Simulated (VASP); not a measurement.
# Si24ClO47 (a cell with a defect) (Cl_O) in VASP: single point with HSE06

Aim: the single point of Si24ClO47 (a cell with a defect) (Cl_O) with HSE06.

Program: VASP 6.6.1. These are calculated values, not measurements. Logs are shortened: lines on timing, memory, paths and dates and some standing lists are left out, and cuts for length are marked.

### 1 The cell of the first run

The cell holds a defect, 72 atoms: a = 9.842 Å, b = 9.842 Å, c = 10.833 Å, α = 90.00°, β = 90.00°, γ = 120.00°.

### 2 Single point, HSE06

POSCAR reads:

```
Si24ClO47
1.0
    9.8422041343      0.0000000000      0.0000000000
   -4.9211020672      8.5235988096      0.0000000000
    0.0000000000      0.0000000000     10.8330695259
Si O Cl
24 47 1
Direct
    0.2673219084      0.2705496887      0.0012400003
   -0.0009057878      0.2366000027      0.3302521320
    0.2325478114      0.0009145739      0.1614196699
    0.2589373375      0.2312205262      0.4883087950
   -0.0026953948      0.2303899308      0.8358188270
    0.2309940450     -0.0043288918      0.6712925104
    0.2619850128      0.7667035734     -0.0018287977
   -0.0000753672      0.7381976240      0.3312186559
    0.2366650986      0.5054477462      0.1663362965
    0.2631219503      0.7693329729      0.4983438130
   -0.0036617869      0.7263508989      0.8339735656
    0.2215535724      0.5174403468      0.6873638806
    0.7643229689      0.2660002336     -0.0016154495
    0.5061639300      0.2190482513      0.3245861183
    0.7344193016      0.0001014620      0.1648789010
    0.7669974520      0.2609566870      0.4983904589
    0.4996211895      0.2378813178      0.8332223577
    0.7344760550     -0.0015320620      0.6677227762
    0.7620199171      0.7604367179      0.0019988701
    0.5008240012      0.7387706013      0.3335443090
    0.7348895147      0.4988612610      0.1668133048
    0.7669133071      0.7664966184      0.4996177191
    0.5014557936      0.7454038179      0.8414009487
    0.7343659321      0.4966472777      0.6633637725
    0.1323344547      0.2028902469      0.3875343409
    0.2935226622      0.4330929474      0.0578329964
    0.0753476212      0.3710297586      0.2268532264
    0.2118172925      0.1436085666      0.1116715379
    0.3744320941      0.0611263664      0.2601943091
    0.4203235456      0.2578977485      0.4363750394
    0.1346559097      0.2081873012      0.8941319067
    0.0690181834      0.3599529075      0.7235841042
    0.1952562336      0.1253376440      0.6080880961
    0.3638083088      0.0755618217      0.7750063489
    0.4281960442      0.2983125109      0.9399095746
    0.1343763619      0.7103951460      0.3907055633
    0.2748548428      0.9265279290      0.0462422136
    0.0727742832      0.8725843012      0.2267690538
    0.2089023169      0.6404292773      0.1085100654
    0.3678239756      0.5765301731      0.2736914075
    0.4244995307      0.7912809601      0.4435931575
    0.1324773588      0.6965538941      0.8884483699
    0.2920066597      0.9296783334      0.5607035837
    0.0702650273      0.8619074026      0.7298146157
    0.1956822519      0.6377044212      0.6086004398
    0.3519477573      0.5835685244      0.7911339365
    0.4327145405      0.8097322867      0.9462281804
    0.6413296220      0.1959442506      0.3864454394
    0.7940850906      0.4276261615      0.0591949909
    0.5757532764      0.3621295881      0.2283740537
    0.7061215651      0.1326545581      0.1034952592
    0.8664028654      0.0756117370      0.2713303961
    0.9331448563      0.2934178641      0.4433493052
    0.6333978286      0.2090612744      0.8912582613
    0.7873543109      0.4215625559      0.5540614081
    0.5709022208      0.3665491675      0.7238556364
    0.7079902301      0.1328849335      0.6077857112
    0.8645747660      0.0694120145      0.7760690572
    0.9270608414      0.2953765594      0.9387770457
    0.6341797264      0.7100383902      0.3936106590
    0.7935664123      0.9240136707      0.0608208583
    0.5727887783      0.8704668783      0.2276100600
    0.7000585160      0.6287581843      0.1086594307
    0.8677541633      0.5757657470      0.2722784886
    0.9289942890      0.7969039068      0.4395259137
    0.6294822136      0.7066015263      0.8956778539
    0.7945415312      0.9267417667      0.5615592630
    0.5710820867      0.8647695093      0.7266141777
    0.7092876903      0.6329832368      0.6049468151
    0.8669318143      0.5660123656      0.7695777084
    0.9207296110      0.7807452653      0.9414777864
    0.3535904951      0.4659601383      0.5537758866
```

INCAR.step1 reads:

```
SYSTEM = Si24ClO47
ALGO     = Normal         ! electronic algorithm
EDIFF    = 1E-5           ! SCF threshold, eV
ENCUT    = 520            ! plane-wave cutoff, eV
GGA      = PE             ! functional
ISIF     = 2              ! what is computed and relaxed
ISMEAR   = 0              ! smearing method
LASPH    = .True.         ! aspherical terms in the spheres
LREAL    = Auto         
LUSENCCL = .False.      
LWAVE    = .True.         ! write WAVECAR
NBANDS   = 234            ! bands
NELECT   = 384.0        
NELM     = 80             ! most SCF steps
PREC     = Accurate       ! precision mode
SIGMA    = 0.01           ! smearing width, eV
```

INCAR.step2 reads:

```
SYSTEM = Si24ClO47
ALGO     = Normal         ! electronic algorithm
EDIFF    = 1E-6           ! SCF threshold, eV
ENCUT    = 520            ! plane-wave cutoff, eV
GGA      = PE             ! functional
HFSCREEN = 0.2079         ! screening, 1/A
ISIF     = 2              ! what is computed and relaxed
ISMEAR   = 0              ! smearing method
ISTART   = 1            
LASPH    = .True.         ! aspherical terms in the spheres
LCHARG   = .True.         ! write CHGCAR
LELF     = .True.         ! ELF
LHFCALC  = .True.         ! exact exchange
LREAL    = Auto         
LUSENCCL = .False.      
LVHAR    = .True.       
LWAVE    = .False.        ! write WAVECAR
NBANDS   = 234            ! bands
NELECT   = 384.0        
NELM     = 80             ! most SCF steps
PREC     = Accurate       ! precision mode
PRECFOCK = Fast         
SIGMA    = 0.01           ! smearing width, eV
```

KPOINTS reads:

```
k-points
0
Gamma
  1 1 1
  0 0 0
```

Potentials or basis: VASP PAW PBE potentials, release 64 (Si, O, Cl).

The run is started by

```console
cat potpaw_PBE.64/Si/POTCAR potpaw_PBE.64/O/POTCAR potpaw_PBE.64/Cl/POTCAR > POTCAR
cp INCAR.step1 INCAR
mpirun -np 1 vasp_gam > vasp.out
cp INCAR.step2 INCAR
mpirun -np 1 vasp_gam > vasp.out
```

OUTCAR:

```text
SYSTEM = Si24ClO47
   EDIFF = 1E-6
   ENCUT = 520
   GGA = PE
   HFSCREEN = 0.2079
   ISIF = 2
   ISMEAR = 0
   ISTART = 1
   LASPH = .True.
   LHFCALC = .True.
   LREAL = Auto
   NELECT = 384.0
   NELM = 80
   PREC = Accurate
   PRECFOCK = Fast

 ion  position               nearest neighbor table
   1  0.267  0.271  0.001-  26 1.61  35 1.61  28 1.61  31 1.62   3 3.04   9 3.05  17 3.06   5 3.06

   2  0.999  0.237  0.330-  52 1.60  27 1.60  53 1.61  25 1.63  16 3.02  15 3.06   9 3.07   4 3.10

   3  0.233  0.001  0.161-  37 1.60  38 1.61  28 1.61  29 1.62   7 3.03  14 3.03   1 3.04   8 3.06

   4  0.259  0.231  0.488-  25 1.57  30 1.58  33 1.58  72 2.13   6 2.96  14 3.06   2 3.10
   5  0.997  0.230  0.836-  58 1.60  31 1.60  59 1.60  32 1.64  12 3.03  13 3.05  18 3.05   1 3.06

   6  0.231  0.996  0.671-  44 1.60  34 1.60  43 1.61  33 1.63   4 2.96  10 3.05  11 3.06  17 3.07

   7  0.262  0.767  0.998-  37 1.60  39 1.61  47 1.61  42 1.62  23 3.00  11 3.02   3 3.03   9 3.06
[... 5 lines left out ...]
  10  0.263  0.769  0.498-  36 1.60  41 1.61  43 1.61  45 1.64   6 3.05   8 3.05  20 3.07  12 3.08

  11  0.996  0.726  0.834-  70 1.61  71 1.61  44 1.62  42 1.62   7 3.02   6 3.06  24 3.06  19 3.09

  12  0.222  0.517  0.687-  32 1.58  45 1.58  46 1.58  72 2.17   5 3.03  23 3.04  10 3.08
  13  0.764  0.266  0.998-  49 1.61  51 1.61  54 1.61  59 1.61   5 3.05  21 3.05  17 3.06  15 3.07

  14  0.506  0.219  0.325-  29 1.60  48 1.60  50 1.60  30 1.63   3 3.03  16 3.04   4 3.06  21 3.06

  15  0.734  0.000  0.165-  51 1.61  62 1.61  52 1.61  61 1.61  20 3.05   2 3.06  19 3.06  13 3.07
[... 65 lines left out ...]
  71  0.921  0.781  0.941-  11 1.61  19 1.61
  72  0.354  0.466  0.554-   4 2.13  12 2.17

  LATTYP: Found a hexagonal cell.
 ALAT       =     9.8422041343
 C/A-ratio  =     1.1006751514

  Lattice vectors:

 A1 = (   9.8422041343,   0.0000000000,   0.0000000000)
 A2 = (  -4.9211020672,   8.5235988096,   0.0000000000)
 A3 = (   0.0000000000,   0.0000000000,  10.8330695259)

Analysis of symmetry for initial positions (statically):
=====================================================================
 Subroutine PRICEL returns:
 Original cell was already a primitive cell.

 Routine SETGRP: Setting up the symmetry group for a
 hexagonal supercell.

 Subroutine GETGRP returns: Found  1 space group operations
 (whereof  1 operations were pure point group operations)
 out of a pool of 24 trial point group operations.

The static configuration has the point symmetry C_1 .

Analysis of symmetry for dynamics (positions and initial velocities):
=====================================================================
 Subroutine PRICEL returns:
 Original cell was already a primitive cell.

 Routine SETGRP: Setting up the symmetry group for a
 hexagonal supercell.

 Subroutine GETGRP returns: Found  1 space group operations
 (whereof  1 operations were pure point group operations)
 out of a pool of 24 trial point group operations.

The dynamic configuration has the point symmetry C_1 .

 Subroutine INISYM returns: Found  1 space group operations
 (whereof  1 operations are pure point group operations),
[... 199 lines left out ...]
   ions per type =              24  47   1
   NGX,Y,Z   is equivalent  to a cutoff of  13.51, 13.51, 12.89 a.u.
   NGXF,Y,Z  is equivalent  to a cutoff of  27.03, 27.03, 25.78 a.u.
 SYSTEM =  Si24ClO47
   PREC   = accura    normal or accurate (medium, high low for compatibility)
   ISTART =      1    job   : 0-new  1-cont  2-samecut
   ICHARG =      0    charge: 1-file 2-atom 10-const
   ISPIN  =      1    spin polarized calculation?
   LNONCOLLINEAR =      F non collinear calculations
   LSORBIT =      F    spin-orbit coupling
   LASPH  =      T    aspherical Exc in radial PAW
   ENCUT  =  520.0 eV  38.22 Ry    6.18 a.u.  18.30 18.30 20.14*2*pi/ulx,y,z
   NELM   =     80;   NELMIN=  2; NELMDL=  0     # of ELM steps
   EDIFF  = 0.1E-05   stopping-criterion for ELM
   LREAL  =      T    real-space projection
   EDIFFG = 0.1E-04   stopping-criterion for IOM
   NSW    =      0    number of steps for IOM
   IBRION =     -1    ionic relax: 0-MD 1-quasi-New 2-CG
   NFREE  =      0    steps in history (QN), initial steepest desc. (CG)
   ISIF   =      2    stress and relaxation
   ISYM   =      3    0-nonsym 1-usesym 2-fastsym
   POTIM  = 0.5000    time-step for ionic-motion
   TEBEG  =    0.0;   TEEND  =   0.0 temperature during run
   PSTRESS=    0.0 pullay stress
   NELECT =     384.0000    total number of electrons
   NUPDOWN=      -1.0000    fix difference up-down
   EMIN   =  10.00;   EMAX   =-10.00  energy-range for DOS
   EFERMI =   0.00;   METHOD = LEGACY
   ISMEAR =     0;   SIGMA  =   0.01  broadening in eV -4-tet -1-fermi 0-gaus
   EFERMI_NEDOS =   21; number of points for ismear=-14 and -15
   IALGO  =     38    algorithm
   IMIX   =      1    mixing-type and parameters
     AMIX     =   0.40;   BMIX     =  1.00
     AMIX_MAG =   1.60;   BMIX_MAG =  1.00
  volume/ion in A,a.u.               =      12.62        85.18
  Fermi-wavevector in a.u.,A,eV,Ry     =   1.228465  2.321463 20.532924  1.509127
  Thomas-Fermi vector in A             =   2.363390
   LORBIT       =      0    0 simple, 1 ext, 2 COOP (PROOUT), +10 PAW based schemes
   GGA     = PE    functional components
   LHFCALC =     T    Hartree Fock is set to
   PRECFOCK=fast      Normal, Fast or Accurate (Low or Medium for compatibility)
   ENCUT4O =  -1.0   cutoff for four orbital integrals eV
   NKREDX  =     1    reduce k-point grid by
   NKREDY  =     1    reduce k-point grid by
   NKREDZ  =     1    reduce k-point grid by
   AEXX    =    0.2500 exact exchange contribution
   HFSCREEN=    0.2079 screening length (either q_TF or 0.3 A-1)
   HFSCREENC=   0.2079 screening length for correlation (either q_TF or 0.3 A-1)
   ENCUTFOCK=  -1.0 apply spherical cutoff to Coloumb kernel
   IVDW    =     0    specifies the selected vdW correction
   LEPSILON=     F    determine dielectric tensor
   LRPA    =     F    only Hartree local field effects (RPA)
 non-spin polarized calculation
 Gauss-broadening in eV      SIGMA  =   0.01
  energy-cutoff  :      520.00
  volume of cell :      908.80
 maximum number of plane-waves:     12249
 NGX is ok and might be reduce to    80
  NGX = 40; NGY = 40; NGZ = 42

 number of electron     384.0000008 magnetization

 Free energy of the ion-electron system (eV)
  ---------------------------------------------------
  ext. energy  EPLUGINS =         0.00000000
  ---------------------------------------------------
  free energy    TOTEN  =      -695.09485969 eV

  energy without entropy =     -695.09485969  energy(sigma->0) =     -695.09485969

 E-fermi :  -0.0562     XC(G=0):  -7.6266

 val. band max:       -0.1132629506   @ k =   0.0000   0.0000   0.0000
 cond. band min:       7.5676032346   @ k =   0.0000   0.0000   0.0000
 fundamental gap:      7.6808661851
 Fermi energy:        -0.0562309465

 k-point     1 :       0.0000    0.0000    0.0000
  band No.  band energies     occupation
      1     -21.2030      2.00000
      2     -20.9367      2.00000
      3     -20.7280      2.00000
      4     -20.6557      2.00000
      5     -20.5983      2.00000
      6     -20.5712      2.00000
[... 196 lines left out ...]
    203      10.5216      0.00000
    204      10.6451      0.00000
 [bands above 204 left out]

------------------------ aborting loop because EDIFF is reached ----------------------------------------

  FORCE on cell =-STRESS in cart. coord.  units (eV):
  Direction    XX          YY          ZZ          XY          YZ          ZX
  --------------------------------------------------------------------------------------
  -------------------------------------------------------------------------------------
  Total       -1.1296586      1.9749101      1.4290683     -1.2274205      2.0640893     -0.5582632
  in kB       -1.9915486      3.4816974      2.5193974     -2.1638993      3.6389172     -0.9841985
  external PRESSURE =       1.3365154 kB  Pullay stress =       0.0000000 kB

 VOLUME and BASIS-vectors are now :
 -----------------------------------------------------------------------------
  energy-cutoff  :      520.00
  volume of cell :      908.80
      direct lattice vectors                 reciprocal lattice vectors
     9.842204134  0.000000000  0.000000000     0.101603257  0.058660668 -0.000000000
    -4.921102067  8.523598810  0.000000000     0.000000000  0.117321336  0.000000000
     0.000000000  0.000000000 10.833069526     0.000000000 -0.000000000  0.092309940

 POSITION                                       TOTAL-FORCE (eV/Angst)
 -----------------------------------------------------------------------------------
      1.29963      2.30606      0.01343         0.001942      0.015314     -0.005706
      8.66896      2.01668      3.57764         0.037981     -0.011740      0.011260
      2.28428      0.00780      1.74867        -0.021157     -0.003450     -0.001791
      1.41065      1.97083      5.28988        -0.037734      0.084236      0.034942
      8.68190      1.96375      9.05448         0.007095     -0.003205     -0.024280
     -2.62631      8.48670      7.27216        -0.025001      0.011811      0.001197
[... 64 lines left out ...]
      5.21988      6.65476     10.19909        -0.009227     -0.020424     -0.008868
      1.18707      3.97166      5.99909        -0.023143     -0.045488      0.006110
 -----------------------------------------------------------------------------------
    total drift:                                0.001672      0.022955     -0.018798

  FREE ENERGIE OF THE ION-ELECTRON SYSTEM (eV)
  ---------------------------------------------------
  free  energy   TOTEN  =      -695.0948596871 eV

  energy  without entropy=     -695.0948596871  energy(sigma->0) =     -695.09485969
```

Run time: 6.7 min. Hardware: 1 × NVIDIA H100 80GB with 1 thread of AMD EPYC 7R13 (Zen 3), shared host; peak memory 1.8 GiB.

Results:

- Free energy: -695.0949 eV
- Largest force: 0.099 eV/Å

Forces on the atoms (eV/Å):
```
Si   0.002  0.015 -0.006
Si   0.038 -0.012  0.011
Si  -0.021 -0.003 -0.002
Si  -0.038  0.084  0.035
Si   0.007 -0.003 -0.024
Si  -0.025  0.012  0.001
Si   0.004  0.013  0.000
Si   0.017 -0.012  0.002
Si  -0.023 -0.004  0.003
Si   0.004 -0.005  0.016
Si   0.005 -0.009 -0.009
Si   0.015 -0.043 -0.055
Si   0.018  0.009 -0.006
Si   0.008 -0.007  0.021
Si  -0.016  0.004  0.006
Si   0.011  0.010  0.000
Si   0.002 -0.024 -0.004
Si  -0.011  0.002  0.006
Si   0.007  0.013 -0.011
Si   0.001 -0.009 -0.001
Si  -0.014 -0.004  0.013
Si   0.007  0.018  0.002
Si   0.000 -0.035 -0.009
Si  -0.010 -0.005 -0.004
O   -0.036  0.025 -0.009
O   -0.014 -0.014  0.013
O    0.021  0.002  0.011
O    0.021  0.003 -0.003
O   -0.022  0.011 -0.009
O    0.024 -0.012 -0.043
O    0.004  0.026  0.025
O    0.011 -0.029  0.034
O    0.030 -0.018  0.008
O   -0.006  0.022 -0.008
O   -0.009 -0.018 -0.016
O   -0.014  0.025  0.007
O   -0.009 -0.017  0.021
O    0.025 -0.003  0.014
O    0.022  0.006 -0.013
O   -0.017  0.012 -0.009
O    0.008 -0.028 -0.019
O   -0.005  0.016  0.010
O   -0.016 -0.017  0.015
O    0.023 -0.014  0.022
O    0.024  0.033 -0.035
O    0.016  0.043  0.002
O   -0.011 -0.018  0.001
O   -0.002  0.017  0.009
O   -0.021 -0.014  0.019
O    0.026  0.001  0.007
O    0.021  0.008 -0.020
O   -0.020  0.012 -0.020
O   -0.015 -0.017 -0.008
O   -0.006  0.025  0.016
O   -0.014 -0.013  0.012
O    0.014 -0.004  0.011
O    0.022  0.007 -0.015
O   -0.022  0.004 -0.014
O   -0.017 -0.024 -0.007
O   -0.007  0.019  0.017
O   -0.014 -0.014  0.014
O    0.024  0.000  0.012
O    0.024  0.001 -0.014
O   -0.024  0.012 -0.023
O   -0.005 -0.022 -0.019
O    0.004  0.022  0.024
O   -0.018 -0.017  0.015
O    0.027 -0.002  0.012
O    0.015  0.007 -0.015
O   -0.017  0.018 -0.016
O   -0.009 -0.020 -0.009
Cl  -0.023 -0.045  0.006
```

Levels at points of the mesh, in eV from the Fermi level:
| k point | band 188 | band 189 | band 190 | band 191 | band 192 | band 193 | band 194 | band 195 | band 196 | band 197 |
| --- | --- | --- | --- | --- | --- | --- | --- | --- | --- | --- |
| (0.00, 0.00, 0.00) | -0.18 | -0.14 | -0.10 | -0.07 | -0.06 | 7.62 | 8.67 | 8.90 | 9.52 | 9.66 |

Caveat: the k points lie up to 0.74 Å⁻¹ apart; the cell carries a net charge on a neutralising background, which shifts energy and pressure; the cell is charged against a uniform background, so pressure and absolute levels hang on convention; the PAW data sets were made with another functional, which shifts forces and pressure a little.
